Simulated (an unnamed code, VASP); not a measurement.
# Cross-check of ZrS2 between VASP and the unnamed code

Aim: how closely do two programs agree when they are given the same cell, functional and k mesh?

Method: plane waves, with VASP 6.6.1 beside it; single point at PBEsol, in the unnamed code.

**1. Starting point**

It takes space group P-3m1 (No. 164, trigonal). The conventional cell has a = 3.691 Å, b = 3.691 Å, c = 6.041 Å, α = 90.00°, β = 90.00°, γ = 120.00°. Nearest to Zr lie 6 S at 2.57 Å. Nearest to S lie 3 Zr at 2.57 Å. Farther neighbours and most contacts between anions are not listed.

**2. The unnamed code: single point, PBEsol**

The unnamed code runs on its default PAW (the set named soft_2) files.

A single point gives forces, pressure and levels at one fixed geometry, so differences don't come from the geometry; what else differs is listed under the comparison.

Contents of input.yaml:

```yaml
crystal:
  lattice:
    - [3.6913825498, 0.0, 0.0]
    - [-1.8456912749, 3.1968310632, 0.0]
    - [0.0, 0.0, 6.04107701]
  atoms:
    - { symbol: Zr, position: [0.0, 0.0, 0.0] }
    - { symbol: S, position: [0.3333333333, 0.6666666667, 0.23790997] }
    - { symbol: S, position: [0.6666666667, 0.3333333333, 0.76209003] }
hamiltonian:
  xc: pbesol
  pseudopotentials: { kind: paw }
kpoints:
  mp_grid: { grid: [10, 10, 6] }
scf:
  occupations: { method: gaussian, width: 0.05 }
  n_extra_bands: 4
output:
  forces: true
  stress: true
  eigenvalues: true
```

Started as:

```
$ dft run input.yaml --threads 2 --pin off --max-ram 4608MiB --backend cpu --events-out ev --progress --plain --runs-dir out
```

Numbers of over 12 decimals in the logs are rounded to 6 here.

Log:

```text
scf.n_extra_bands = 4 over 12 filled bands (N_el = 24.0): the run solves 16 bands
Engine: dft, aarch64-unknown-linux-gnu
Pseudopotentials: kind: paw
Pseudopotential: Zr, paw, valence charge 12, recommended cutoff 420 eV (normal), Zr.paw
Pseudopotential: S, paw, valence charge 6, recommended cutoff 420 eV (normal), S.paw
Functional definition: PBEsol
  exchange = pbesol_x
  correlation = pbesol_c
Crystal: 3 atoms, lattice volume = 71.289 Å³
Basis set: ecut = 420 eV, 1389 PW (Γ), exchange–correlation on 50×50×90 points (8 copies of the dense FFT grid, shifted against one another)
Bands: 16, of which v1, the nominal top of the filled ones, is band 12 counted from 1 (11 counted from 0)
Symmetry: 12 space group operations
Space group: P-3m1 (ITA 164), of the structure as read, at distance tolerance 4.1e-5 Å
k-points: 72 of 600
Non-local potential: Zr, projectors of the file, l = 0: 3, l = 1: 2, l = 2: 2, l = 3: 2
Non-local potential: S, projectors of the file, l = 0: 2, l = 1: 2, l = 2: 2
PAW form: soft (Blöchl's): semilocal exchange-correlation on the pseudo side does not see the compensation charge
PAW frozen core: Zr, regenerated for the run's functional, and the local potential with it (the file was generated under x = pbe(κ = 0.804, μ = 0.219515), c = pbe(β = 0.066725))
PAW frozen core: S, regenerated for the run's functional, and the local potential with it (the file was generated under x = pbe(κ = 0.804, μ = 0.219515), c = pbe(β = 0.066725))
PAW one-centre angular grid: Zr, 590 points (default); XC on 64 Gauss nodes
PAW one-centre angular grid: S, 110 points (default); XC on 64 Gauss nodes
Initial density: superposition of atomic densities (neutral atoms: chi_scale 0, normalization atom), corrected by the library's trained network
Initial wavefunctions: pseudopotential atomic-orbital guess
Functional: x = pbesol(κ = 0.804, μ = 0.123457), c = pbesol(β = 0.046)
SCF iter   1: F=—  HF=-5903.139271 eV  |F-HF|=—  |Δ(HF+E_count)|=         —  Δρ=5.24e-3  dr2=4.39e-2  ethr=1.77e-3  ⟨swp⟩=5.6  Hψ=6347  notcnv=0
preconditioner: auto → Resta (q_TF=auto, 2.276 Å⁻¹)  ε∞=6.3  [insulator: Δε(μ)=0.874 eV  Ē_g=7.631 eV  σ=0.050 eV  W_gap=1.00  n_scr=22 (ndim 8)  ℏωp=17.6 eV  f_vac=0.029  D(μ)=0.00/eV (n_scr^D=0)  ε∞_Penn≈6.3]
SCF iter   2: F=—  HF=-5903.130849 eV  |F-HF|=—  |Δ(HF+E_count)|=   8.42e-3  Δρ=1.62e-3  dr2=1.80e-3  ethr=1.83e-4  ⟨swp⟩=2.0  Hψ=1881  notcnv=0
SCF iter   3: F=—  HF=-5903.130765 eV  |F-HF|=—  |Δ(HF+E_count)|=   8.36e-5  Δρ=8.40e-4  dr2=5.09e-4  ethr=7.50e-6  ⟨swp⟩=2.0  Hψ=1630  notcnv=0
SCF iter   4: F=—  HF=-5903.130813 eV  |F-HF|=—  |Δ(HF+E_count)|=   4.77e-5  Δρ=1.30e-4  dr2=1.11e-5  ethr=2.12e-6  ⟨swp⟩=2.8  Hψ=2149  notcnv=0
SCF iter   5: F=—  HF=-5903.130822 eV  |F-HF|=—  |Δ(HF+E_count)|=   8.90e-6  Δρ=3.06e-5  dr2=1.01e-6  ethr=4.64e-8  ⟨swp⟩=2.1  Hψ=1595  notcnv=0
SCF iter   6: F=-5903.130823 eV  HF=-5903.130823 eV  |F-HF|=7.33e-8  |Δ(HF+E_count)|=   1.58e-6  Δρ=8.00e-6  dr2=8.17e-8  ethr=4.17e-10  ⟨swp⟩=6.0  Hψ=5653  notcnv=0
SCF 1 converged in 6 iterations: F = -5903.130823 eV  dr2 = 8.17e-8
  greatest PAW one-centre occupation: 0.996 electrons in one spin orbital (limit 2), on the Zr atom at site 0 (counted from 0), in its partial waves of l = 0
SCF converged after 6 iterations
Free energy (F): -5903.130823 eV
Harris-Foulkes:  -5903.130823 eV  (|F-HF|=7.33e-8)
Internal energy: -5903.130823 eV  (E = F + TS)
E sigma→0 (E₀):  -5903.130823 eV
Fermi energy:    6.841898 eV
--- Per-component energies (eV) ---
  E_band       = -180.315559
  E_kinetic    = 544.843821
  E_local      = -1386.068266  (includes V_loc(G=0)·N_el)
  E_nonlocal   = 136.558768
  E_hartree    = 489.962322
  E_xc         = -352.800391
  E_vxc        = -365.103170  (∫ρ·V_xc dr)
  E_paw        = -4067.633444  (= ΣΔE_a)
  E_vpaw       = -90.478974  (= ΣTr[D̂ρ^β])
  E_aug_tail   = 0.000026  (compensation charges beyond the density's cutoff)
  E_ewald      = -1268.283280
  E_core_change = 0.289619  (= ΣΔE_core)
  E_smearing   = -0.000000  (= −TS)
  E_closure    = -0.000000  (closes the sum)
  Σ components = -5903.130823   (vs F -5903.130823, Δ=0.00e0)
--- Forces (eV/Å), atoms counted from 1 ---
  atom   1  Zr     0.00000000    -0.00000000     0.00000000
  atom   2  S     -0.00000000    -0.00000000    -0.15032027
  atom   3  S     -0.00000000     0.00000000     0.15032027
  max |Σ_I F_I| component: 2.78e-17 eV/Å
--- Stress (GPa, compression-positive) ---
       -3.133747       0.000000       0.000000
        0.000000      -3.133747       0.000000
        0.000000       0.000000      -1.327147
  P = ⅓ Tr σ = -2.5315 GPa (-25.315 kbar)
--- Band table (eV; the first three rows and the last of 72) ---
  k-point 0: bands = [... 8 lower, 3.5763, 6.2772, 6.2772, 6.3099, 7.8944, 7.8944, 8.7354, 11.3551]
  k-point 1: bands = [... 8 lower, 3.5830, 5.9276, 6.2521, 6.2521, 7.8878, 7.8878, 8.8602, 11.4255]
  k-point 2: bands = [... 8 lower, 3.5968, 5.1810, 6.2028, 6.2028, 7.8744, 7.8744, 9.0077, 11.5726]
  k-point 71: bands = [... 8 lower, 3.5131, 4.3067, 4.6292, 4.7983, 8.5434, 9.0793, 9.4657, 11.5079]
```

The job ended after 2.1 s (2 threads of Arm Neoverse V2, shared host; peak memory 0.37 GiB; 4.1 s of CPU time).

The run ends at a pressure of -2.53 GPa, with forces up to 0.15 eV/Å.

**3. VASP: single point, PBEsol**

The same cell, functional, mesh and smearing now go to VASP, with its own data sets and cutoff.

Lines of VASP's logs that name or quote its potential files are left out.

Contents of INCAR:

```
SYSTEM = ZrS2
PREC = Accurate
ENCUT = 400
EDIFF = 1E-05
NELM = 100
ISMEAR = 0
SIGMA = 0.05
LREAL = .FALSE.
ALGO = Normal
GGA = PS
NBANDS = 18
LORBIT = 11
LWAVE = .FALSE.
LCHARG = .FALSE.
KPAR = 2
```

Contents of POSCAR:

```
ZrS2
1.0
    3.6913825498      0.0000000000      0.0000000000
   -1.8456912749      3.1968310632      0.0000000000
    0.0000000000      0.0000000000      6.0410770100
Zr S
1 2
Direct
    0.0000000000      0.0000000000      0.0000000000
    0.3333333333      0.6666666667      0.2379099700
    0.6666666667      0.3333333333      0.7620900300
```

Contents of KPOINTS:

```
Automatic mesh
0
Gamma
10 10 6
0 0 0
```

The projector-augmented-wave data sets are Zr_sv and S (PBE family, release 64).

Started as:

```
$ mpirun -np 2 vasp_std
```

Log:

```text
[banner, memory and clock lines left out]
running    2 mpi-ranks, on    1 nodes
 distrk:  each k-point on    1 cores,    2 groups
 distr:  one band on    1 cores,    1 groups

 POSCAR found type information on POSCAR ZrS
 POSCAR found :  2 types and       3 ions
|                                                                             |
|               ----> ADVICE to this user running VASP <----                  |
|                                                                             |
|     You enforced a specific xc type in the INCAR file but a different       |
|     [... a line on the potential file left out ...]
|     I HOPE YOU KNOW WHAT YOU ARE DOING!                                     |
|                                                                             |

 LDA part: xc-table for (Slater+PW92), standard interpolation
 POSCAR, INCAR and KPOINTS ok, starting setup
 FFT: planning ... GRIDC
 FFT: planning ... GRID_SOFT
 FFT: planning ... GRID
 WAVECAR not read
 entering main loop
       N       E                     dE             d eps       ncg     rms          rms(c)
DAV:   1     0.144561648993E+03    0.14456E+03   -0.10444E+04  2592   0.101E+03
DAV:   2    -0.162524189276E+02   -0.16081E+03   -0.15751E+03  3368   0.260E+02
DAV:   3    -0.244455366299E+02   -0.81931E+01   -0.81582E+01  4316   0.548E+01
DAV:   4    -0.246073959108E+02   -0.16186E+00   -0.16173E+00  3746   0.700E+00
DAV:   5    -0.246118239461E+02   -0.44280E-02   -0.44274E-02  4004   0.933E-01    0.160E+01
DAV:   6    -0.226116429984E+02    0.20002E+01   -0.62460E+00  2926   0.143E+01    0.750E+00
DAV:   7    -0.225371175531E+02    0.74525E-01   -0.55886E-01  3920   0.414E+00    0.348E+00
DAV:   8    -0.225334343252E+02    0.36832E-02   -0.78160E-02  3276   0.172E+00    0.580E-01
DAV:   9    -0.225330862881E+02    0.34804E-03   -0.97323E-03  3322   0.624E-01    0.453E-01
DAV:  10    -0.225332338671E+02   -0.14758E-03   -0.20038E-03  3324   0.316E-01    0.181E-01
DAV:  11    -0.225331790366E+02    0.54830E-04   -0.19096E-04  3224   0.879E-02    0.485E-02
DAV:  12    -0.225331981393E+02   -0.19103E-04   -0.70233E-05  2980   0.460E-02    0.320E-02
DAV:  13    -0.225331961905E+02    0.19488E-05   -0.34926E-06  1702   0.103E-02
   1 F= -.22533196E+02 E0= -.22533196E+02  d E =-.424565E-29
```

OUTCAR, selected parts (step 3):

```text
ion  position               nearest neighbor table
   1  0.000  0.000  0.000-   2 2.57   3 2.57   2 2.57   3 2.57   3 2.57   2 2.57
   2  0.333  0.667  0.238-   1 2.57   1 2.57   1 2.57
   3  0.667  0.333  0.762-   1 2.57   1 2.57   1 2.57

  LATTYP: Found a hexagonal cell.
 ALAT       =     3.6913825498
 C/A-ratio  =     1.6365350728

 Subroutine GETGRP returns: Found 12 space group operations
 (whereof 12 operations were pure point group operations)

The static configuration has the point symmetry D_3d.

 Found     72 irreducible k-points:

   k-points           NKPTS =     72   k-points in BZ     NKDIM =     72   number of bands    NBANDS=     18

   dimension x,y,z NGX =    24 NGY =   24 NGZ =   40
   dimension x,y,z NGXF=    48 NGYF=   48 NGZF=   80

   ENCUT  =  400.0 eV  29.40 Ry    5.42 a.u.   6.02  6.02  9.85*2*pi/ulx,y,z

   NELECT =      24.0000    total number of electrons

 k-points in reciprocal lattice and weights: Automatic mesh
   0.00000000  0.00000000  0.00000000       0.002
   0.10000000  0.00000000  0.00000000       0.010
   0.20000000  0.00000000  0.00000000       0.010
   0.30000000  0.00000000  0.00000000       0.010
   0.40000000  0.00000000  0.00000000       0.010
   0.50000000  0.00000000  0.00000000       0.005
   0.10000000  0.10000000  0.00000000       0.010
   0.20000000  0.10000000  0.00000000       0.020
   0.30000000  0.10000000  0.00000000       0.020
[...]
0.40000000  0.20000000  0.50000000       0.010
   0.30000000  0.30000000  0.50000000       0.010

 average (electrostatic) potential at core
       1 -79.5927       2 -86.3653       3 -86.3653

 E-fermi :   4.4332

 k-point     1 :       0.0000    0.0000    0.0000
  band No.  band energies     occupation
    ...
      8       1.2689      2.00000
      9       1.2689      2.00000
     10       3.9679      2.00000
     11       3.9679      2.00000
     12       3.9981      2.00000
     13       5.5870      0.00000
     14       5.5870      0.00000
     15       6.4234      0.00000
     16       9.0585      0.00000
     17       9.0585      0.00000
    ...

 k-point     2 :       0.1000    0.0000    0.0000
  band No.  band energies     occupation
    ...
      8       1.1610      2.00000
      9       1.3328      2.00000
     10       3.3110      2.00000
     11       3.6832      2.00000
     12       4.0476      2.00000
     13       5.6812      0.00000
     14       5.9210      0.00000
     15       6.5335      0.00000
     16       8.6935      0.00000
     17       9.0171      0.00000
    ...

 k-point     3 :       0.2000    0.0000    0.0000
  band No.  band energies     occupation
    ...
      8       0.9943      2.00000
      9       1.4818      2.00000
     10       2.1386      2.00000
     11       3.2315      2.00000
     12       3.9081      2.00000
     13       5.5845      0.00000
     14       6.4801      0.00000
     15       6.8414      0.00000
     16       8.6669      0.00000
     17       9.0402      0.00000
    ...

  Total       -1.3931435     -1.3931435     -0.5862681      0.0000000     -0.0000000      0.0000000
  in kB      -31.3100177    -31.3100177    -13.1760055      0.0000000     -0.0000000      0.0000000
  external PRESSURE =     -25.2653469 kB  Pullay stress =       0.0000000 kB

  energy-cutoff  :      400.00
  volume of cell :       71.29
      direct lattice vectors                 reciprocal lattice vectors
     3.691382550  0.000000000  0.000000000     0.270901210  0.156404887  0.000000000
    -1.845691275  3.196831063  0.000000000     0.000000000  0.312809773  0.000000000
     0.000000000  0.000000000  6.041077010     0.000000000  0.000000000  0.165533397

 POSITION                                       TOTAL-FORCE (eV/Angst)
 -----------------------------------------------------------------------------------
      0.00000      0.00000      0.00000        -0.000000      0.000000      0.000000
     -0.00000      2.13122      1.43723         0.000000      0.000000     -0.132258
      1.84569      1.06561      4.60384         0.000000      0.000000      0.132258
 -----------------------------------------------------------------------------------
    total drift:                               -0.000000      0.000000      0.000000

  FREE ENERGIE OF THE ION-ELECTRON SYSTEM (eV)
  ---------------------------------------------------
  free  energy   TOTEN  =       -22.5331961905 eV

  energy  without entropy=      -22.5331961905  energy(sigma->0) =      -22.53319619

 total charge
# of ion       s       p       d       tot
------------------------------------------
    1        2.173   6.018   1.440   9.631
    2        1.338   2.386   0.000   3.725
    3        1.338   2.386   0.000   3.725
--------------------------------------------------
tot          4.850  10.791   1.440  17.081

[... 3 further parts left out ...]
```

The run ends at a pressure of -2.53 GPa, with forces up to 0.13 eV/Å.

**4. Side by side**

Known differences besides the potentials themselves: the cutoff is 420 eV in the unnamed code and 400 eV in VASP; the unnamed code makes its cores anew for this functional, VASP keeps those of its PBE data sets; VASP leaves aspherical gradient terms in its spheres out (LASPH is not set), the unnamed code keeps them. Total energies have different zeros and are not compared.

Both answers:

| quantity | unnamed code | VASP | difference |
| --- | --- | --- | --- |
| pressure (GPa) | -2.53 | -2.53 | -0.01 |
| gap on the k mesh (eV) | 0.961 | 0.962 | -0.001 |

Forces (eV/Å; atoms numbered as in POSCAR):

| atom | unnamed code x, y, z | VASP x, y, z |
| --- | --- | --- |
| Zr1 | 0.000, 0.000, 0.000 | 0.000, 0.000, 0.000 |
| S2 | 0.000, 0.000, -0.150 | 0.000, 0.000, -0.132 |
| S3 | 0.000, 0.000, 0.150 | 0.000, 0.000, 0.132 |

The forces differ by 8.5 meV/Å r.m.s., which is 13.6 % of the r.m.s. force of 0.06 eV/Å (both taken over all components). A gap on the mesh is an upper bound, since the band edges may lie between its points. The unnamed code's pressure holds a Pulay correction of 0.01 GPa; VASP's holds none.

**5. Further runs**

Further runs change the set-up of one program: the unnamed code's method, potentials or start, or VASP's data sets, cutoff or form of LDA. The table gives the unnamed code less VASP for each quantity, since a change that brings one quantity closer may part another.

| run | r.m.s. force difference (meV/Å) | pressure (GPa) | gap on the k mesh (eV) |
| --- | --- | --- | --- |
| as above | 8.5 | -0.0050 | -8.0e-4 |
| unnamed code's all-electron LAPW method | 7.7 | 0.013 | 1.5e-4 |

The further unnamed-code run took 18 s on 2 threads of Arm Neoverse V2, shared host.

**6. Outcome**

- r.m.s. force difference (single point, PBEsol): 8.5 meV/Å

The r.m.s. force difference is 8.5 meV/Å (single point, PBEsol), within the 12 meV/Å picked in this series as the mark of a large difference. Single point, PBEsol, the unnamed code's all-electron LAPW method: the difference in pressure goes from -0.0050 to 0.013 GPa; the difference in gap on the k mesh goes from -8.0e-4 to 1.5e-4 eV. 1 further run of this series is not shown here. Such differences can come from data sets, numerical settings and the points named under the comparisons, not from the functional's error against experiment.

[Lines on the potential files, build, host, timing and source positions are cut from VASP's logs without a mark.]

[Logs are printed without paths, hosts, clocks, repeated set-up lines and the standing remarks that a program may print on its own settings, such as how far it seeks lower states.]

[Hosts, paths, dates, database ids (printed as entryN), source tags and the programs' standing remarks are cut or masked in the printed files.]
